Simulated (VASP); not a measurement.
**Energy against moment in Dysprosium**

Aim: the energy of Dysprosium as a function of its total moment. The start is a cell from a database of measured crystal structures.

Main program and level: VASP 6.6.1; PBE, spin-polarised from a ferromagnetic start; plane waves and PAW (Dy), in the first sound run; inputs show where later runs differ.

## (1) Starting point

It takes space group P6_3/mmc (No. 194, hexagonal). Conventional cell: a = 3.590 Å, b = 3.590 Å, c = 5.647 Å, α = 90.00°, β = 90.00°, γ = 120.00°. Dy has 12 Dy at 3.50 to 3.59 Å nearest.

## (2) Free moment

The unconstrained run shows the moment that this start leads to, and gives an energy to count from.

The input, INCAR:

```
SYSTEM = Dy
PREC = Accurate
ENCUT = 410
EDIFF = 1E-06
NELM = 150
ISMEAR = 1
SIGMA = 0.05
LREAL = .FALSE.
ALGO = Normal
GGA = PE
NBANDS = 31
ISPIN = 2
MAGMOM = 5 5
LASPH = .TRUE.
LMAXMIX = 6
AMIX = 0.2
BMIX = 1E-04
AMIX_MAG = 0.8
BMIX_MAG = 1E-04
LORBIT = 11
LWAVE = .FALSE.
LCHARG = .FALSE.
NEDOS = 1500
```

The input, POSCAR:

```
Dy
1.0
    3.5903000000      0.0000000000      0.0000000000
   -1.7951500000      3.1092910072      0.0000000000
    0.0000000000      0.0000000000      5.6475000000
Dy
2
Direct
    0.6666666667      0.3333333333      0.7500000000
    0.3333333333      0.6666666667      0.2500000000
```

The input, KPOINTS:

```
Automatic mesh
0
Gamma
8 8 5
0 0 0
```

The projector-augmented-wave data sets are Dy (PBE family, release 64).

On the command line:

```
$ mpirun -np 1 vasp_std
```

What it wrote:

```text
[banner, memory and clock lines left out]
running    1 mpi-ranks, on    1 nodes
 distrk:  each k-point on    1 cores,    1 groups
 distr:  one band on    1 cores,    1 groups

 POSCAR found type information on POSCAR Dy
 POSCAR found :  1 types and       2 ions
 LDA part: xc-table for (Slater+PW92), standard interpolation
 POSCAR, INCAR and KPOINTS ok, starting setup
 FFT: planning ... GRIDC
 FFT: planning ... GRID_SOFT
 FFT: planning ... GRID
 WAVECAR not read
 entering main loop
       N       E                     dE             d eps       ncg     rms          rms(c)
DAV:   1     0.239659248241E+03    0.23966E+03   -0.11652E+04  5322   0.524E+03
DAV:   2     0.342519693215E+02   -0.20541E+03   -0.18909E+03  5034   0.436E+02
DAV:   3    -0.604319283295E+01   -0.40295E+02   -0.37526E+02  5954   0.140E+02
DAV:   4    -0.130668834969E+02   -0.70237E+01   -0.68669E+01  7341   0.507E+01
DAV:   5    -0.138649779905E+02   -0.79809E+00   -0.79194E+00  7128   0.171E+01    0.343E+01
DAV:   6    -0.214235526470E+02   -0.75586E+01   -0.45376E+01  4841   0.156E+02    0.804E+01
DAV:   7    -0.152100990203E+02    0.62135E+01   -0.11770E+01  4868   0.373E+01    0.341E+01
DAV:   8    -0.157202502904E+02   -0.51015E+00   -0.13497E+00  7337   0.245E+01    0.154E+01
DAV:   9    -0.156595591729E+02    0.60691E-01   -0.32245E-01  7200   0.101E+01    0.101E+01
DAV:  10    -0.156551499607E+02    0.44092E-02   -0.63728E-02  6952   0.448E+00    0.430E+00
DAV:  11    -0.156604381209E+02   -0.52882E-02   -0.22606E-02  6928   0.302E+00    0.295E+00
DAV:  12    -0.156745089986E+02   -0.14071E-01   -0.71217E-02  5984   0.717E+00    0.438E+00
DAV:  13    -0.156650749725E+02    0.94340E-02   -0.11945E-02  6408   0.262E+00    0.290E+00
DAV:  14    -0.156623816619E+02    0.26933E-02   -0.46386E-03  6240   0.149E+00    0.149E+00
DAV:  15    -0.156628392661E+02   -0.45760E-03   -0.17539E-03  6825   0.650E-01    0.763E-01
DAV:  16    -0.156643883167E+02   -0.15491E-02   -0.93520E-04  6568   0.719E-01    0.953E-01
DAV:  17    -0.156642739447E+02    0.11437E-03   -0.27868E-04  6545   0.293E-01    0.638E-01
DAV:  18    -0.156644476355E+02   -0.17369E-03   -0.25074E-04  6096   0.271E-01    0.469E-01
DAV:  19    -0.156645187049E+02   -0.71069E-04   -0.32786E-04  6257   0.334E-01    0.299E-01
DAV:  20    -0.156645948423E+02   -0.76137E-04   -0.37691E-04  6273   0.346E-01    0.101E-01
DAV:  21    -0.156646091301E+02   -0.14288E-04   -0.11534E-04  7250   0.112E-01    0.109E-01
DAV:  22    -0.156646096335E+02   -0.50345E-06   -0.20488E-05  5552   0.240E-02    0.809E-02
DAV:  23    -0.156646117745E+02   -0.21409E-05   -0.13147E-06  3715   0.221E-02    0.698E-02
DAV:  24    -0.156646094136E+02    0.23609E-05   -0.18268E-05  5878   0.976E-02    0.464E-02
DAV:  25    -0.156646112807E+02   -0.18671E-05   -0.83298E-06  4746   0.656E-02    0.417E-02
DAV:  26    -0.156646101997E+02    0.10810E-05   -0.57129E-07  3057   0.184E-02    0.230E-02
DAV:  27    -0.156646101809E+02    0.18824E-07   -0.40853E-07  3001   0.124E-02
   1 F= -.15664610E+02 E0= -.15664409E+02  d E =-.604993E-03  mag=     9.5739
```

Run time: 71 s. Hardware: 1 MPI rank of Intel Xeon 6975P-C (Granite Rapids), shared host; peak memory 0.22 GiB.

Lines that name or quote the potential files are left out of all logs, and their timing lines are given in words.

OUTCAR, selected parts (step 2):

```text
ion  position               nearest neighbor table
   1  0.667  0.333  0.750-   2 3.50   2 3.50   2 3.50   2 3.50   2 3.50   2 3.50
   2  0.333  0.667  0.250-   1 3.50   1 3.50   1 3.50   1 3.50   1 3.50   1 3.50

  LATTYP: Found a hexagonal cell.
 ALAT       =     3.5903000000
 C/A-ratio  =     1.5729883297

 Subroutine GETGRP returns: Found 24 space group operations
 (whereof 12 operations were pure point group operations)

The static configuration has the point symmetry D_3d.
 The point group associated with its full space group is D_6h.

 Found     30 irreducible k-points:

   k-points           NKPTS =     30   k-points in BZ     NKDIM =     30   number of bands    NBANDS=     31

   dimension x,y,z NGX =    24 NGY =   24 NGZ =   40
   dimension x,y,z NGXF=    48 NGYF=   48 NGZF=   80

   ENCUT  =  410.0 eV  30.13 Ry    5.49 a.u.   5.93  5.93  9.32*2*pi/ulx,y,z

   NELECT =      40.0000    total number of electrons

 k-points in reciprocal lattice and weights: Automatic mesh
   0.00000000  0.00000000  0.00000000       0.003
   0.12500000  0.00000000  0.00000000       0.019
   0.25000000  0.00000000  0.00000000       0.019
   0.37500000  0.00000000  0.00000000       0.019
   0.50000000  0.00000000  0.00000000       0.009
   0.12500000  0.12500000  0.00000000       0.019
   0.25000000  0.12500000  0.00000000       0.038
   0.37500000  0.12500000  0.00000000       0.038
   0.25000000  0.25000000  0.00000000       0.019
[...]
0.25000000  0.25000000  0.40000000       0.038
   0.37500000  0.25000000  0.40000000       0.038

 average (electrostatic) potential at core
       1 -39.6556       2 -39.6556

 E-fermi :   2.7814

 spin component 1
 k-point     1 :       0.0000    0.0000    0.0000
  band No.  band energies     occupation
    ...
     20      -0.1762      1.00000
     21      -0.0665      1.00000
     22       0.0932      1.00000
     23       0.1049      1.00000
     24       0.6941      1.00000
     25       4.0289      0.00000
     26       4.7940      0.00000
     27       4.7940      0.00000
     28       5.1215      0.00000
     29       5.5124      0.00000
    ...

 k-point     2 :       0.1250    0.0000    0.0000
  band No.  band energies     occupation
    ...
     20      -0.1671      1.00000
     21      -0.0617      1.00000
     22       0.1166      1.00000
     23       0.1199      1.00000
     24       1.0457      1.00000
     25       3.6202     -0.00000
     26       4.1095      0.00000
     27       5.1101      0.00000
     28       5.1669      0.00000
     29       5.5023      0.00000
    ...

 k-point     3 :       0.2500    0.0000    0.0000
  band No.  band energies     occupation
    ...
     20      -0.1419      1.00000
     21      -0.0503      1.00000
     22       0.1527      1.00000
     23       0.1671      1.00000
     24       1.7632      1.00000
     25       2.7925      0.31805
     26       3.3238     -0.00000
     27       4.5320      0.00000
     28       4.9231      0.00000
     29       4.9865      0.00000
    ...

 k-point     4 :       0.3750    0.0000    0.0000
  band No.  band energies     occupation
    ...
     21       0.1541      1.00000
     22       0.2165      1.00000
     23       0.2846      1.00000
     24       1.7639      1.00000
     25       2.1134      1.00000
     26       3.0112     -0.00000
     27       4.5277      0.00000
     28       4.5279      0.00000
     29       4.8265      0.00000
     30       7.7542      0.00000
    ...

 k-point     5 :       0.5000    0.0000    0.0000
  band No.  band energies     occupation
    ...
     21       0.2297      1.00000
     22       0.2370      1.00000
     23       0.9210      1.00000
     24       1.4901      1.00000
     25       1.8606      1.00000
     26       2.9017     -0.00174
     27       4.3615      0.00000
     28       4.3883      0.00000
     29       5.2223      0.00000
     30       8.8029      0.00000
    ...

 k-point     6 :       0.1250    0.1250    0.0000
  band No.  band energies     occupation
    ...
     20      -0.1499      1.00000
     21      -0.0536      1.00000
     22       0.1414      1.00000
     23       0.1531      1.00000
     24       1.6409      1.00000
     25       3.0411     -0.00000
     26       3.4334     -0.00000
     27       4.6493      0.00000
     28       4.8269      0.00000
     29       5.3677      0.00000
    ...

  Total        0.1642529      0.1642529      0.8964426      0.0000000      0.0000000     -0.0000000
  in kB        4.1742197      4.1742197     22.7816252      0.0000000      0.0000000     -0.0000000
  external PRESSURE =      10.3766882 kB  Pullay stress =       0.0000000 kB

  energy-cutoff  :      410.00
  volume of cell :       63.04
      direct lattice vectors                 reciprocal lattice vectors
     3.590300000  0.000000000  0.000000000     0.278528257  0.160808364  0.000000000
    -1.795150000  3.109291007  0.000000000     0.000000000  0.321616728  0.000000000
     0.000000000  0.000000000  5.647500000     0.000000000  0.000000000  0.177069500

 POSITION                                       TOTAL-FORCE (eV/Angst)
 -----------------------------------------------------------------------------------
      1.79515      1.03643      4.23562         0.000000     -0.000000      0.000000
     -0.00000      2.07286      1.41187        -0.000000      0.000000      0.000000
 -----------------------------------------------------------------------------------
    total drift:                               -0.000000      0.000000     -0.000000

  FREE ENERGIE OF THE ION-ELECTRON SYSTEM (eV)
  ---------------------------------------------------
  free  energy   TOTEN  =       -15.6646101809 eV

  energy  without entropy=      -15.6640051882  energy(sigma->0) =      -15.66440852

 total charge
# of ion       s       p       d       f       tot
--------------------------------------------------
    1        2.167   5.802   0.530   9.265  17.764
    2        2.167   5.802   0.530   9.265  17.764
--------------------------------------------------
tot          4.333  11.605   1.059  18.531  35.528

 magnetization (x)
# of ion       s       p       d       f       tot
--------------------------------------------------
    1        0.009  -0.047   0.074   4.586   4.623
    2        0.009  -0.047   0.074   4.586   4.623
--------------------------------------------------
tot          0.018  -0.093   0.148   9.172   9.246

[... 6 further parts left out ...]
```

The magnetic state follows from one typed start and may not be the lowest. The k-mesh is coarse for a metal. Without U or exact exchange the f electrons of Dy come out too delocalised, which can shrink the cell and pin f bands at the Fermi level.

This step gave:

```
electronic cycles                                 : 27
electrons                                         : 40
free energy (TOTEN)                               : -15.66 eV
energy at zero smearing                           : -15.66 eV
Fermi energy                                      : 2.781 eV
moment of the cell, from the last line of the log : 9.574 μB
labelled metallic, from the levels on this mesh   : yes
DOS at the Fermi level                            : 14.60 states/eV/cell
```

Spin moment in the PAW sphere by atom:

| atom | spin moment in the PAW sphere (μB) |
| --- | --- |
| Dy1 | 4.62 |
| Dy2 | 4.62 |

The density of states has structure finer than the step of the table below, so its rows give means over 0.5 eV, whole bins alone (the curve runs from -12.0 to 2.79 eV). Peaks (eV: height): total up -3.76: 38.9, -3.52: 39.9, -2.88: 18.1, -2.56: 15.8; total down -0.57: 12.3, 0.07: 18.4, 0.63: 23.9, 1.03: 14.8; Dy d up -0.01: 1.25, 1.35: 1.78, 1.75: 1.13, 2.07: 1.36; Dy d down 0.47: 0.645, 1.99: 1.30, 2.23: 0.948, 2.63: 1.58; Dy f up -3.76: 38.0, -3.52: 39.1, -2.88: 17.1, -2.56: 15.4.

Means over bins of 0.080 eV. Density of states against energy, zero at the Fermi level; means over each step; values in states/eV/cell:

| energy (eV) | total up | total down | Dy d up | Dy d down | Dy f up | Dy f down |
| --- | --- | --- | --- | --- | --- | --- |
| -5.5 | 0 | 0 | 0 | 0 | 0 | 0 |
| -5.0 | 0.0332 | 0.00500 | 4.7e-6 | 0 | 0 | 0 |
| -4.5 | 0.106 | 0.0525 | 1.4e-4 | 0 | 7.5e-5 | 0 |
| -4.0 | 4.52 | 0.0864 | 0.00399 | 1.4e-4 | 4.26 | 0 |
| -3.5 | 15.9 | 0.232 | 0.0130 | 0.00212 | 15.6 | 0 |
| -3.0 | 4.21 | 0.115 | 0.0177 | 0.00211 | 3.84 | 0 |
| -2.5 | 4.49 | 0.426 | 0.0348 | 0.0171 | 4.08 | 7.2e-4 |
| -2.0 | 0.815 | 0.428 | 0.126 | 0.0431 | 0.0157 | 0.00204 |
| -1.5 | 0.777 | 0.937 | 0.145 | 0.159 | 0.0107 | 0.0149 |
| -1.0 | 1.14 | 1.05 | 0.318 | 0.221 | 0.0143 | 0.0886 |
| -0.5 | 1.08 | 7.49 | 0.341 | 0.338 | 0.0123 | 6.11 |
| 0.0 | 1.67 | 9.75 | 0.538 | 0.260 | 0.0262 | 8.77 |
| 0.5 | 1.19 | 9.28 | 0.400 | 0.484 | 0.0214 | 7.68 |
| 1.0 | 0.969 | 5.78 | 0.369 | 0.412 | 0.0145 | 4.48 |
| 1.5 | 2.07 | 0.972 | 0.842 | 0.314 | 0.0266 | 0.127 |
| 2.0 | 1.73 | 2.06 | 0.814 | 0.793 | 0.0165 | 0.132 |
| 2.5 | 1.43 | 1.77 | 0.743 | 0.779 | 0.0131 | 0.0793 |

The density of states is cut at 2.8 eV, since the bands computed begin to run out above.

(Continued in part 2 of 3.)

[Lines on the potential files, build, host, timing and source positions are cut from VASP's logs without a mark.]

[Logs are printed without paths, hosts, clocks, repeated set-up lines and the standing remarks that a program may print on its own settings, such as how far it seeks lower states.]

[Hosts, paths, dates, database ids (printed as entryN), source tags and the programs' standing remarks are cut or masked in the printed files.]

[In band tables of VASP the shares of atoms and orbitals are scaled to a sum of 1 inside the atoms' spheres.]

[Runs that stopped without an error message from VASP are left out.]
